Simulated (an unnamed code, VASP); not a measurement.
# KZn13 (Fm-3c) in two plane-wave programs, part 2 of 3

Wanted: the spread between two codes on one cell, functional and k mesh. Of the first pair: The structure shown is the start of the unnamed-code relaxation below; VASP solves that cell, so the two are compared at the walk's first step.

VASP 6.6.1 and the unnamed code.

So far: Starting point; the unnamed code: relaxation, PBE.

### Step 3. VASP: single point, PBE, start cell, pair 1

Level of this step: PBE; plane waves and PAW (K_sv, Zn) (VASP).

The same cell, functional, mesh and smearing now go to VASP, with its own data sets.

Lines of VASP's logs that name or quote its potential files are left out.

The input, INCAR:

```
SYSTEM = KZn13
PREC = Accurate
ENCUT = 400
EDIFF = 1E-06
NELM = 120
ISMEAR = -1
SIGMA = 0.05
LREAL = .FALSE.
ALGO = Normal
GGA = PE
NBANDS = 192
LORBIT = 11
LWAVE = .FALSE.
LCHARG = .FALSE.
ISIF = 2
LASPH = .TRUE.
GGA_COMPAT = .FALSE.
KPAR = 4
```

The input, POSCAR:

```
KZn13
1.0
    0.0000000000      6.0834670000      6.0834670000
    6.0834670000      0.0000000000      6.0834670000
    6.0834670000      6.0834670000      0.0000000000
K Zn
2 26
Direct
    0.2500000411      0.2500000411      0.2500000411
    0.7500000411      0.7500000411      0.7500000411
    0.2988762000      0.9384927213      0.0615072787
    0.7988761178      0.2011238822      0.5615073609
    0.5615072787      0.4384927213      0.7988762000
    0.7988761178      0.4384928035      0.2011238822
    0.4384927213      0.7988762000      0.5615072787
    0.4384928035      0.2011238822      0.7988761178
    0.5615073609      0.7988761178      0.2011238822
    0.0615072787      0.9384927213      0.7011239643
    0.7011238822      0.9384928035      0.2988761178
    0.9384927213      0.7011239643      0.0615072787
    0.7011238822      0.2988761178      0.0615073609
    0.9384927213      0.0615072787      0.2988762000
    0.0615072787      0.2988762000      0.9384927213
    0.2988761178      0.7011238822      0.9384928035
    0.2988761178      0.0615073609      0.7011238822
    0.5615072787      0.2011239643      0.4384927213
    0.2011238822      0.7988761178      0.4384928035
    0.2011239643      0.4384927213      0.5615072787
    0.7988762000      0.5615072787      0.4384927213
    0.4384927213      0.5615072787      0.2011239643
    0.2011238822      0.5615073609      0.7988761178
    0.0615073609      0.7011238822      0.2988761178
    0.9384928035      0.2988761178      0.7011238822
    0.7011239643      0.0615072787      0.9384927213
    0.5000000000      0.5000000000      0.5000000000
    0.0000000000      0.0000000000      0.0000000000
```

The input, KPOINTS:

```
Automatic mesh
0
Gamma
6 6 6
0 0 0
```

Potentials, in the order of the species: K_sv and Zn (PBE family, release 64).

On the command line:

```console
> mpirun -np 4 vasp_std
```

Numbers of over 12 decimals in the logs are rounded to 6 here.

The program printed:

```text
[banner, memory and clock lines left out]
running    4 mpi-ranks, on    1 nodes
 distrk:  each k-point on    1 cores,    4 groups
 distr:  one band on    1 cores,    1 groups

 POSCAR found type information on POSCAR K Zn
 POSCAR found :  2 types and      28 ions
|                                                                             |
|               ----> ADVICE to this user running VASP <----                  |
|                                                                             |
|     You have a (more or less) 'large supercell' and for larger cells it     |
|     might be more efficient to use real-space projection operators.         |
|     Therefore, try LREAL= Auto in the INCAR file.                           |
|     Mind: For very accurate calculation, you might also keep the            |
|     reciprocal projection scheme (i.e. LREAL=.FALSE.).                      |
|                                                                             |

 LDA part: xc-table for (Slater+PW92), standard interpolation
 POSCAR, INCAR and KPOINTS ok, starting setup
 FFT: planning ... GRIDC
 FFT: planning ... GRID_SOFT
 FFT: planning ... GRID
 WAVECAR not read
 entering main loop
       N       E                     dE             d eps       ncg     rms          rms(c)
DAV:   1     0.293278887572E+04    0.29328E+04   -0.12581E+05  6144   0.223E+03
DAV:   2     0.373834503521E+03   -0.25590E+04   -0.24842E+04  6144   0.557E+02
DAV:   3    -0.124924821806E+02   -0.38633E+03   -0.37491E+03  6192   0.194E+02
DAV:   4    -0.358234259719E+02   -0.23331E+02   -0.23056E+02  6896   0.503E+01
DAV:   5    -0.364544763655E+02   -0.63105E+00   -0.62650E+00  9224   0.510E+00    0.180E+01
DAV:   6    -0.328706471180E+02    0.35838E+01   -0.19666E+01  7192   0.297E+01    0.125E+01
DAV:   7    -0.327782181831E+02    0.92429E-01   -0.15977E+00  6752   0.957E+00    0.629E+00
DAV:   8    -0.327207315434E+02    0.57487E-01   -0.35640E-01  6832   0.105E+01    0.134E+00
DAV:   9    -0.327076130114E+02    0.13119E-01   -0.80589E-02  7112   0.437E+00    0.283E-01
DAV:  10    -0.327087252828E+02   -0.11123E-02   -0.39130E-02  9008   0.157E+00    0.205E-01
DAV:  11    -0.327097664220E+02   -0.10411E-02   -0.17418E-02  6968   0.131E+00    0.102E-01
DAV:  12    -0.327098940979E+02   -0.12768E-03   -0.17712E-03  6848   0.469E-01    0.590E-02
DAV:  13    -0.327098689495E+02    0.25148E-04   -0.55005E-04  6976   0.326E-01    0.205E-02
DAV:  14    -0.327098778064E+02   -0.88568E-05   -0.16495E-04  7544   0.500E-02    0.136E-02
DAV:  15    -0.327098794897E+02   -0.16833E-05   -0.18166E-05  6656   0.188E-02    0.188E-02
DAV:  16    -0.327098815535E+02   -0.20639E-05   -0.18211E-06  4096   0.261E-02    0.254E-02
DAV:  17    -0.327099002163E+02   -0.18663E-04   -0.19446E-04  6744   0.264E-01    0.468E-02
DAV:  18    -0.327099012949E+02   -0.10786E-05   -0.19206E-05  6200   0.158E-02    0.495E-02
DAV:  19    -0.327098879824E+02    0.13312E-04   -0.68254E-06  6512   0.564E-02    0.361E-02
DAV:  20    -0.327098816946E+02    0.62878E-05   -0.57181E-06  5840   0.440E-02    0.263E-02
DAV:  21    -0.327098791736E+02    0.25210E-05   -0.31562E-06  4448   0.231E-02    0.189E-02
DAV:  22    -0.327098783485E+02    0.82504E-06   -0.20351E-06  3984   0.992E-03
   1 F= -.32709878E+02 E0= -.32695302E+02  d E =-.291533E-01
```

OUTCAR, selected parts (step 3):

```text
ion  position               nearest neighbor table
   1  0.250  0.250  0.250-
   2  0.750  0.750  0.750-
   3  0.299  0.938  0.062-   8 2.56   9 2.56  28 2.63  22 2.66  19 2.66  16 2.73  17 2.73  15 2.73
                            14 2.73  24 2.89
   4  0.799  0.201  0.562-  10 2.56  14 2.56  27 2.63  26 2.66  25 2.66   8 2.73  21 2.73  18 2.73
                             6 2.73   5 2.89
   5  0.562  0.438  0.799-  16 2.56  13 2.56  27 2.63  26 2.66  25 2.66   8 2.73  23 2.73   7 2.73
                            21 2.73   4 2.89
   6  0.799  0.438  0.201-  12 2.56  15 2.56  27 2.63  13 2.66  14 2.66   9 2.73  21 2.73  22 2.73
                             4 2.73  18 2.89
   7  0.438  0.799  0.562-  11 2.56  17 2.56  27 2.63  10 2.66  16 2.66  19 2.73   9 2.73  21 2.73
                             5 2.73  23 2.89
   8  0.438  0.201  0.799-  26 2.56   3 2.56  27 2.63  17 2.66  15 2.66   4 2.73   5 2.73  18 2.73
                            23 2.73  20 2.89
   9  0.562  0.799  0.201-  26 2.56   3 2.56  27 2.63  12 2.66  11 2.66   6 2.73   7 2.73  22 2.73
                            19 2.73  21 2.89
  10  0.062  0.938  0.701-  19 2.56   4 2.56  28 2.63  23 2.66   7 2.66  26 2.73  12 2.73  25 2.73
                            17 2.73  16 2.89
  11  0.701  0.938  0.299-  18 2.56   7 2.56  28 2.63   9 2.66  21 2.66  13 2.73  14 2.73  26 2.73
                            24 2.73  12 2.89
  12  0.938  0.701  0.062-   6 2.56  23 2.56  28 2.63   9 2.66  21 2.66  26 2.73  10 2.73  16 2.73
                            24 2.73  11 2.89
  13  0.701  0.299  0.062-  22 2.56   5 2.56  28 2.63  18 2.66   6 2.66  11 2.73  15 2.73  26 2.73
                            25 2.73  14 2.89
  14  0.938  0.062  0.299-  19 2.56   4 2.56  28 2.63  18 2.66   6 2.66  11 2.73  24 2.73   3 2.73
                            15 2.73  13 2.89
  15  0.062  0.299  0.938-   6 2.56  23 2.56  28 2.63  20 2.66   8 2.66  25 2.73  13 2.73   3 2.73
                            14 2.73  17 2.89
  16  0.299  0.701  0.938-  22 2.56   5 2.56  28 2.63  23 2.66   7 2.66  24 2.73   3 2.73  12 2.73
                            17 2.73  10 2.89
  17  0.299  0.062  0.701-  18 2.56   7 2.56  28 2.63  20 2.66   8 2.66  25 2.73   3 2.73  10 2.73
                            16 2.73  15 2.89
  18  0.562  0.201  0.438-  11 2.56  17 2.56  27 2.63  13 2.66  14 2.66  22 2.73  20 2.73   8 2.73
                             4 2.73   6 2.89
  19  0.201  0.799  0.438-  10 2.56  14 2.56  27 2.63  24 2.66   3 2.66  23 2.73   7 2.73  20 2.73
                             9 2.73  22 2.89
  20  0.201  0.438  0.562-  25 2.56  24 2.56  27 2.63  17 2.66  15 2.66  22 2.73  18 2.73  19 2.73
                            23 2.73   8 2.89
  21  0.799  0.562  0.438-  25 2.56  24 2.56  27 2.63  12 2.66  11 2.66   6 2.73   4 2.73   7 2.73
                             5 2.73   9 2.89
  22  0.438  0.562  0.201-  16 2.56  13 2.56  27 2.63  24 2.66   3 2.66  18 2.73  20 2.73   6 2.73
                             9 2.73  19 2.89
  23  0.201  0.562  0.799-  12 2.56  15 2.56  27 2.63  10 2.66  16 2.66  19 2.73   5 2.73  20 2.73
                             8 2.73   7 2.89
  24  0.062  0.701  0.299-  20 2.56  21 2.56  28 2.63  22 2.66  19 2.66  16 2.73  14 2.73  12 2.73
                            11 2.73   3 2.89
  25  0.938  0.299  0.701-  20 2.56  21 2.56  28 2.63   4 2.66   5 2.66  17 2.73  15 2.73  10 2.73
                            13 2.73  26 2.89
  26  0.701  0.062  0.938-   8 2.56   9 2.56  28 2.63   4 2.66   5 2.66  12 2.73  10 2.73  11 2.73
                            13 2.73  25 2.89
  27  0.500  0.500  0.500-  18 2.63  20 2.63  22 2.63  19 2.63   8 2.63   6 2.63   4 2.63   9 2.63
                            23 2.63  21 2.63   7 2.63   5 2.63
  28  0.000  0.000  0.000-  10 2.63  12 2.63  26 2.63  16 2.63  25 2.63  11 2.63  24 2.63  13 2.63
                            17 2.63  15 2.63   3 2.63  14 2.63

  LATTYP: Found a face centered cubic cell.
 ALAT       =    12.1669340000

 Subroutine GETGRP returns: Found 48 space group operations
 (whereof 24 operations were pure point group operations)

The static configuration has the point symmetry T_h .
 The point group associated with its full space group is O_h .

 Found     16 irreducible k-points:

   k-points           NKPTS =     16   k-points in BZ     NKDIM =     16   number of bands    NBANDS=    192

   dimension x,y,z NGX =    56 NGY =   56 NGZ =   56
   dimension x,y,z NGXF=   112 NGYF=  112 NGZF=  112

   ENCUT  =  400.0 eV  29.40 Ry    5.42 a.u.  14.03 14.03 14.03*2*pi/ulx,y,z

   NELECT =     330.0000    total number of electrons

 k-points in reciprocal lattice and weights: Automatic mesh
   0.00000000  0.00000000  0.00000000       0.005
   0.16666667  0.00000000  0.00000000       0.037
   0.33333333  0.00000000  0.00000000       0.037
   0.50000000  0.00000000  0.00000000       0.019
   0.16666667  0.16666667  0.00000000       0.028
   0.33333333  0.16666667  0.00000000       0.111
   0.50000000  0.16666667  0.00000000       0.111
  -0.33333333  0.16666667  0.00000000       0.111
  -0.16666667  0.16666667  0.00000000       0.056
[...]
-0.33333333  0.33333333  0.16666667       0.111
  -0.33333333  0.50000000  0.16666667       0.056

 average (electrostatic) potential at core
       1 -34.6762       2 -34.6762       3 -37.1782       4 -37.1782       5 -37.1782
       6 -37.1782       7 -37.1782       8 -37.1782       9 -37.1782      10 -37.1782
      11 -37.1782      12 -37.1782      13 -37.1782      14 -37.1782      15 -37.1782
      16 -37.1782      17 -37.1782      18 -37.1782      19 -37.1782      20 -37.1782
      21 -37.1782      22 -37.1782      23 -37.1782      24 -37.1782      25 -37.1782
      26 -37.1782      27 -37.4773      28 -37.4773

 E-fermi :   2.7437

 k-point     1 :       0.0000    0.0000    0.0000
  band No.  band energies     occupation
    ...
    160       1.5551      2.00000
    161       1.5551      2.00000
    162       2.4658      1.99231
    163       2.4658      1.99231
    164       2.4658      1.99231
    165       3.6266      0.00000
    166       3.6266      0.00000
    167       3.6266      0.00000
    168       4.4410      0.00000
    169       4.4410      0.00000
    ...

 k-point     2 :       0.1667    0.0000    0.0000
  band No.  band energies     occupation
    ...
    160       1.9238      2.00000
    161       1.9238      2.00000
    162       2.4720      1.99131
    163       2.4720      1.99131
    164       2.5018      1.98428
    165       3.0541      0.00402
    166       3.5671      0.00000
    167       3.5671      0.00000
    168       3.8186      0.00000
    169       3.9615      0.00000
    ...

 k-point     3 :       0.3333    0.0000    0.0000
  band No.  band energies     occupation
    ...
    161       1.7457      2.00000
    162       2.1639      1.99998
    163       2.2097      1.99995
    164       2.2097      1.99995
    165       2.3158      1.99962
    166       3.0724      0.00279
    167       3.4703      0.00000
    168       3.4703      0.00000
    169       3.4777      0.00000
    170       3.4777      0.00000
    ...

  Total        8.7560552      8.7560552      8.7560552     -0.0000000      0.0000000      0.0000000
  in kB       31.1555634     31.1555634     31.1555634     -0.0000000      0.0000000      0.0000000
  external PRESSURE =      31.1555634 kB  Pullay stress =       0.0000000 kB

  energy-cutoff  :      400.00
  volume of cell :      450.28
      direct lattice vectors                 reciprocal lattice vectors
     0.000000000  6.083467000  6.083467000    -0.082189975  0.082189975  0.082189975
     6.083467000  0.000000000  6.083467000     0.082189975 -0.082189975  0.082189975
     6.083467000  6.083467000  0.000000000     0.082189975  0.082189975 -0.082189975

 POSITION                                       TOTAL-FORCE (eV/Angst)
 -----------------------------------------------------------------------------------
      3.04173      3.04173      3.04173         0.000000      0.000000      0.000000
      9.12520      9.12520      9.12520        -0.000000      0.000000      0.000000
      6.08347      2.19238      7.52749         0.000000      0.020108      0.089703
      4.63944      8.27585      6.08347        -0.089703      0.020108      0.000000
      7.52749      8.27585      6.08347         0.089703      0.020108      0.000000
      3.89109      6.08347      7.52749        -0.020108      0.000000      0.089703
      8.27585      6.08347      7.52749         0.020108      0.000000      0.089703
      6.08347      7.52749      3.89109         0.000000      0.089703     -0.020108
      6.08347      4.63944      8.27585         0.000000     -0.089703      0.020108
      9.97455      4.63944      6.08347        -0.020108     -0.089703      0.000000
      7.52749      6.08347      9.97455         0.089703      0.000000     -0.020108
      4.63944      6.08347      9.97455        -0.089703      0.000000     -0.020108
      2.19238      4.63944      6.08347         0.020108     -0.089703      0.000000
      2.19238      7.52749      6.08347         0.020108      0.089703      0.000000
      7.52749      6.08347      2.19238         0.089703      0.000000      0.020108
      9.97455      7.52749      6.08347        -0.020108      0.089703      0.000000
      4.63944      6.08347      2.19238        -0.089703      0.000000      0.020108
      3.89109      6.08347      4.63944        -0.020108      0.000000     -0.089703
      7.52749      3.89109      6.08347         0.089703     -0.020108      0.000000
      6.08347      4.63944      3.89109         0.000000     -0.089703     -0.020108
      6.08347      7.52749      8.27585         0.000000      0.089703      0.020108
      4.63944      3.89109      6.08347        -0.089703     -0.020108      0.000000
      8.27585      6.08347      4.63944         0.020108      0.000000     -0.089703
      6.08347      2.19238      4.63944         0.000000      0.020108     -0.089703
      6.08347      9.97455      7.52749         0.000000     -0.020108      0.089703
      6.08347      9.97455      4.63944         0.000000     -0.020108     -0.089703
      6.08347      6.08347      6.08347         0.000000      0.000000      0.000000
      0.00000      0.00000      0.00000        -0.000000      0.000000     -0.000000
 -----------------------------------------------------------------------------------
    total drift:                               -0.000198      0.000187     -0.000005

  FREE ENERGIE OF THE ION-ELECTRON SYSTEM (eV)
  ---------------------------------------------------
  free  energy   TOTEN  =       -32.7098783485 eV

  energy  without entropy=      -32.6807250518  energy(sigma->0) =      -32.69530170

 total charge
# of ion       s       p       d       tot
------------------------------------------
    1        1.965   5.585   0.046   7.596
    2        1.965   5.585   0.046   7.596
    3        0.596   0.498   9.713  10.807
    4        0.596   0.498   9.713  10.807
    5        0.596   0.498   9.713  10.807
    6        0.596   0.498   9.713  10.807
    7        0.596   0.498   9.713  10.807
    8        0.596   0.498   9.713  10.807
    9        0.596   0.498   9.713  10.807
   10        0.596   0.498   9.713  10.807
   11        0.596   0.498   9.713  10.807
   12        0.596   0.498   9.713  10.807
   13        0.596   0.498   9.713  10.807
   14        0.596   0.498   9.713  10.807
   15        0.596   0.498   9.713  10.807
   16        0.596   0.498   9.713  10.807
   17        0.596   0.498   9.713  10.807
   18        0.596   0.498   9.713  10.807
   19        0.596   0.498   9.713  10.807
   20        0.596   0.498   9.713  10.807
   21        0.596   0.498   9.713  10.807
   22        0.596   0.498   9.713  10.807
   23        0.596   0.498   9.713  10.807
   24        0.596   0.498   9.713  10.807
   25        0.596   0.498   9.713  10.807
   26        0.596   0.498   9.713  10.807
   27        0.621   0.567   9.731  10.919
   28        0.621   0.567   9.731  10.919
--------------------------------------------------
tot         19.486  24.246 252.667 296.398

[... 3 further parts left out ...]
```

The run ends at a pressure of 3.12 GPa, with forces up to 0.092 eV/Å.

### Step 4. Comparison

Known differences besides the potentials themselves: the cutoff is 420 eV in the unnamed code and 400 eV in VASP. Total energies have different zeros and are not compared.

Forces on 7 of the 28 atoms, those with the largest forces and the largest differences (eV/Å; atoms numbered as in POSCAR):

```csv
atom,"unnamed code x, y, z","VASP x, y, z"
Zn3,"0.000, 0.016, 0.085","0.000, 0.020, 0.090"
Zn4,"-0.085, 0.016, 0.000","-0.090, 0.020, 0.000"
Zn5,"0.085, 0.016, 0.000","0.090, 0.020, 0.000"
Zn6,"-0.016, 0.000, 0.085","-0.020, 0.000, 0.090"
Zn7,"0.016, 0.000, 0.085","0.020, 0.000, 0.090"
Zn8,"0.000, 0.085, -0.016","0.000, 0.090, -0.020"
Zn10,"-0.016, -0.085, 0.000","-0.020, -0.090, 0.000"
```

The forces differ by 3.1 meV/Å r.m.s., which is 6.3 % of the r.m.s. force of 0.049 eV/Å (both taken over all components).

(Part 2 of 3 ends here.)

[Lines on the potential files, build, host, timing and source positions are cut from VASP's logs without a mark.]

[Logs are printed without paths, hosts, clocks, repeated set-up lines and the standing remarks that a program may print on its own settings, such as how far it seeks lower states.]

[Hosts, paths, dates, database ids (printed as entryN), source tags and the programs' standing remarks are cut or masked in the printed files.]

[VASP runs that did not converge can be left out without a line of their own.]
